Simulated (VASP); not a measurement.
# Si (P2_1/m) in VASP: notebook

Runs on Si. Level: r2SCAN. Tasks: single point.

Everything below comes from runs of VASP 6.6.1. Logs are shortened: lines on timing, memory, paths and dates and some standing lists are left out, and cuts for length are marked.

**1. Starting point**

The structure is monoclinic, space group P2_1/m (No. 11). Conventional cell: a = 2.444 Å, b = 4.152 Å, c = 2.444 Å, α = 90.00°, β = 120.00°, γ = 90.00°. Si (site symmetry m) is surrounded by 12 Si at 2.44 to 2.52 Å.

This isn't the form of Si at room conditions, which is diamond.

**2. Single point, r2SCAN**

The input, POSCAR:

```
Si
1.0
    2.4440000000      0.0000000000      0.0000000000
   -1.2220000000      2.1165660000      0.0000000000
    0.0000000000      0.0000000000      4.1520000000
Si
2
Direct
    0.3231042008      0.6666666667      0.2500000000
    0.6666666667      0.3333333333      0.7500000000
```

The input, INCAR.step1:

```
SYSTEM = Si
  PREC = Accurate
  ENCUT = 520
  ISMEAR = -1
  SIGMA = 0.05
  LREAL = .FALSE.
  LASPH = .TRUE.
  NELM = 100
  NBANDS = 11
  GGA = PE
  ALGO = Normal
  EDIFF = 1E-4
  LWAVE = .TRUE.
  LCHARG = .FALSE.
```

The input, INCAR.step2:

```
SYSTEM = Si
  PREC = Accurate
  ENCUT = 520
  EDIFF = 1E-7
  ISMEAR = -1
  SIGMA = 0.05
  LREAL = .FALSE.
  LASPH = .TRUE.
  NELM = 100
  ALGO = Normal
  ISIF = 2
  LWAVE = .FALSE.
  LCHARG = .TRUE.
  METAGGA = R2SCAN
  LMIXTAU = .TRUE.
  LELF = .TRUE.
  LVHAR = .TRUE.
  NBANDS = 11
  ISTART = 1
```

The input, KPOINTS:

```
Automatic mesh
0
G
  15 15 8
  0 0 0
```

Potentials or basis: VASP PAW PBE potentials, release 64 (Si).

On the command line:

```
cat potpaw_PBE.64/Si/POTCAR > POTCAR
cp INCAR.step1 INCAR
mpirun -np 1 vasp_std > vasp.out
cp INCAR.step2 INCAR
mpirun -np 1 vasp_std > vasp.out
```

OUTCAR:

```text
SYSTEM = Si
   PREC = Accurate
   ENCUT = 520
   EDIFF = 1E-7
   ISMEAR = -1
   LREAL = .FALSE.
   LASPH = .TRUE.
   NELM = 100
   ISIF = 2
   METAGGA = R2SCAN
   ISTART = 1

 ion  position               nearest neighbor table
   1  0.323  0.667  0.250-   2 2.50   2 2.50   2 2.51   2 2.51   2 2.52   2 2.52
   2  0.667  0.333  0.750-   1 2.50   1 2.50   1 2.51   1 2.51   1 2.52   1 2.52

  LATTYP: Found a hexagonal cell.
 ALAT       =     2.4440000000
 C/A-ratio  =     1.6988543372

  Lattice vectors:

 A1 = (   2.4440000000,   0.0000000000,   0.0000000000)
 A2 = (  -1.2220000000,   2.1165660000,   0.0000000000)
 A3 = (   0.0000000000,   0.0000000000,   4.1520000000)

Analysis of symmetry for initial positions (statically):
=====================================================================
 Subroutine PRICEL returns:
 Original cell was already a primitive cell.

 Routine SETGRP: Setting up the symmetry group for a
 hexagonal supercell.

 Subroutine GETGRP returns: Found  4 space group operations
 (whereof  1 operations were pure point group operations)
 out of a pool of 24 trial point group operations.

The static configuration has the point symmetry C_1 .
 The point group associated with its full space group is C_2h.

Analysis of symmetry for dynamics (positions and initial velocities):
=====================================================================
 Subroutine PRICEL returns:
 Original cell was already a primitive cell.

 Routine SETGRP: Setting up the symmetry group for a
 hexagonal supercell.

 Subroutine GETGRP returns: Found  4 space group operations
 (whereof  1 operations were pure point group operations)
 out of a pool of 24 trial point group operations.

The dynamic configuration has the point symmetry C_1 .
 The point group associated with its full space group is C_2h.

 Subroutine INISYM returns: Found  4 space group operations
 (whereof  1 operations are pure point group operations),
 and found     1 'primitive' translations

----------------------------------------------------------------------------------------

                                     Primitive cell

  volume of cell :      21.4778

  direct lattice vectors                    reciprocal lattice vectors
     2.444000000  0.000000000  0.000000000     0.409165303  0.236231707  0.000000000
    -1.222000000  2.116566000  0.000000000     0.000000000  0.472463415  0.000000000
     0.000000000  0.000000000  4.152000000     0.000000000  0.000000000  0.240847784
[... 86 lines left out ...]
   EDIFFG = 0.1E-05   stopping-criterion for IOM
   NSW    =      0    number of steps for IOM
   IBRION =     -1    ionic relax: 0-MD 1-quasi-New 2-CG
   NFREE  =      0    steps in history (QN), initial steepest desc. (CG)
   ISIF   =      2    stress and relaxation
   ISYM   =      2    0-nonsym 1-usesym 2-fastsym
   POTIM  = 0.5000    time-step for ionic-motion
   TEBEG  =    0.0;   TEEND  =   0.0 temperature during run
   PSTRESS=    0.0 pullay stress
   NELECT =       8.0000    total number of electrons
   NUPDOWN=      -1.0000    fix difference up-down
   EMIN   =  10.00;   EMAX   =-10.00  energy-range for DOS
   EFERMI =   0.00;   METHOD = LEGACY
   ISMEAR =    -1;   SIGMA  =   0.05  broadening in eV -4-tet -1-fermi 0-gaus
   EFERMI_NEDOS =   21; number of points for ismear=-14 and -15
   IALGO  =     38    algorithm
   IMIX   =      4    mixing-type and parameters
     AMIX     =   0.40;   BMIX     =  1.00
     AMIX_MAG =   1.60;   BMIX_MAG =  1.00
  volume/ion in A,a.u.               =      10.74        72.47
  Fermi-wavevector in a.u.,A,eV,Ry     =   1.177899  2.225906 18.877348  1.387446
  Thomas-Fermi vector in A             =   2.314237
   LORBIT       =      0    0 simple, 1 ext, 2 COOP (PROOUT), +10 PAW based schemes
   METAGGA = R2SCAN    functional components
   LHFCALC =     F    Hartree Fock is set to
   AEXX    =    0.0000 exact exchange contribution
   IVDW    =     0    specifies the selected vdW correction
   LEPSILON=     F    determine dielectric tensor
   LRPA    =     F    only Hartree local field effects (RPA)
 non-spin polarized calculation
  energy-cutoff  :      520.00
  volume of cell :       21.48
 maximum number of plane-waves:       598
   NGX =  9   NGY =  9   NGZ = 15

 number of electron       8.0000000 magnetization

 Free energy of the ion-electron system (eV)
  ---------------------------------------------------
  ext. energy  EPLUGINS =         0.00000000
  ---------------------------------------------------
  free energy    TOTEN  =       -15.52857527 eV

  energy without entropy =      -15.52416188  energy(sigma->0) =      -15.52636857

 E-fermi :  14.5257     XC(G=0): -13.2881

 val. band max:       14.5248355812   @ k =   0.4667   0.4000   0.0000
 cond. band min:      14.5271801500   @ k =  -0.2000   0.4000   0.2500
 fundamental gap:      0.0023445688
 Fermi energy:        14.5257269797

 k-point     1 :       0.0000    0.0000    0.0000
  band No.  band energies     occupation
      1      -3.8911      2.00000
      2       4.6914      2.00000
      3       4.9525      2.00000
      4      26.8418      0.00000
      5      26.8820      0.00000
      6      27.1417      0.00000
      7      27.1440      0.00000
      8      27.1545      0.00000
      9      29.5948      0.00000
     10      31.9316      0.00000
     11      33.0604      0.00000
[... 309 lines left out ...]
 k-point    24 :      -0.0667    0.1333    0.0000
  band No.  band energies     occupation
      1      -3.4349      2.00000
      2       5.1210      2.00000
      3       5.3877      2.00000
      4      22.2177      0.00000
      5      22.4826      0.00000
      6      27.4777      0.00000
      7      28.3110      0.00000
      8      28.8344      0.00000
      9      29.2751      0.00000
     10      30.1697      0.00000
     11      30.7075      0.00000

 [... further k-points ...]
[... 5 lines left out ...]
  --------------------------------------------------------------------------------------
  -------------------------------------------------------------------------------------
  Total        5.6925693      5.6921909      5.8028482      0.0005242      0.0000000      0.0000000
  in kB      424.6474740    424.6192465    432.8739312      0.0390999      0.0000000      0.0000000
  external PRESSURE =     427.3802172 kB  Pullay stress =       0.0000000 kB

 VOLUME and BASIS-vectors are now :
 -----------------------------------------------------------------------------
  energy-cutoff  :      520.00
  volume of cell :       21.48
      direct lattice vectors                 reciprocal lattice vectors
     2.444000000  0.000000000  0.000000000     0.409165303  0.236231707  0.000000000
    -1.222000000  2.116566000  0.000000000     0.000000000  0.472463415  0.000000000
     0.000000000  0.000000000  4.152000000     0.000000000  0.000000000  0.240847784

 POSITION                                       TOTAL-FORCE (eV/Angst)
 -----------------------------------------------------------------------------------
     -0.02500      1.41104      1.03800         0.028589      0.000776      0.000000
      1.22200      0.70552      3.11400        -0.028589     -0.000776     -0.000000
 -----------------------------------------------------------------------------------
    total drift:                                0.000104     -0.000059      0.000000

  FREE ENERGIE OF THE ION-ELECTRON SYSTEM (eV)
  ---------------------------------------------------
  free  energy   TOTEN  =       -15.5285752710 eV

  energy  without entropy=      -15.5241618753  energy(sigma->0) =      -15.52636857
```

OSZICAR.step1:

```text
N       E                     dE             d eps       ncg     rms          rms(c)
DAV:   1     0.704058766012E+01    0.70406E+01   -0.36955E+03 12478   0.633E+02
DAV:   2    -0.870056467461E+01   -0.15741E+02   -0.15078E+02 16292   0.923E+01
DAV:   3    -0.907548270725E+01   -0.37492E+00   -0.37084E+00 15958   0.111E+01
DAV:   4    -0.907640209426E+01   -0.91939E-03   -0.91931E-03 14845   0.700E-01
DAV:   5    -0.907640423032E+01   -0.21361E-05   -0.21342E-05 15608   0.305E-02    0.673E+00
DAV:   6    -0.903105402643E+01    0.45350E-01   -0.63848E-03 13986   0.419E-01    0.377E+00
DAV:   7    -0.900377331528E+01    0.27281E-01   -0.13500E-02 13535   0.617E-01    0.218E-01
DAV:   8    -0.900351828137E+01    0.25503E-03   -0.16650E-04 16041   0.932E-02    0.349E-02
DAV:   9    -0.900351471933E+01    0.35620E-05   -0.57184E-06  8195   0.151E-02
   1 F= -.90035147E+01 E0= -.90011077E+01  d E =-.481412E-02
```

Run time: 3.5 min. Hardware: 1 thread of Intel Xeon Platinum 8488C (Sapphire Rapids), shared host; peak memory 0.21 GiB.

Results:

```yaml
Free_energy: -15.5286 eV
Pressure: 42.7 GPa
Largest_force: 0.029 eV/Å
Band_gap_on_the_k_mesh: none (metal or under the smearing width)
```

Forces on the atoms (eV/Å):
```
Si   0.029  0.001  0.000
Si  -0.029 -0.001  0.000
```

Stress tensor (GPa, compression positive):
```
42.46  0.00  0.00
 0.00 42.46  0.00
 0.00  0.00 43.29
```

Caveat: the pressure on the cell as given is tens of GPa; the PAW data sets were made with another functional, which shifts forces and pressure a little.

(Continued in part 2 of 2.)
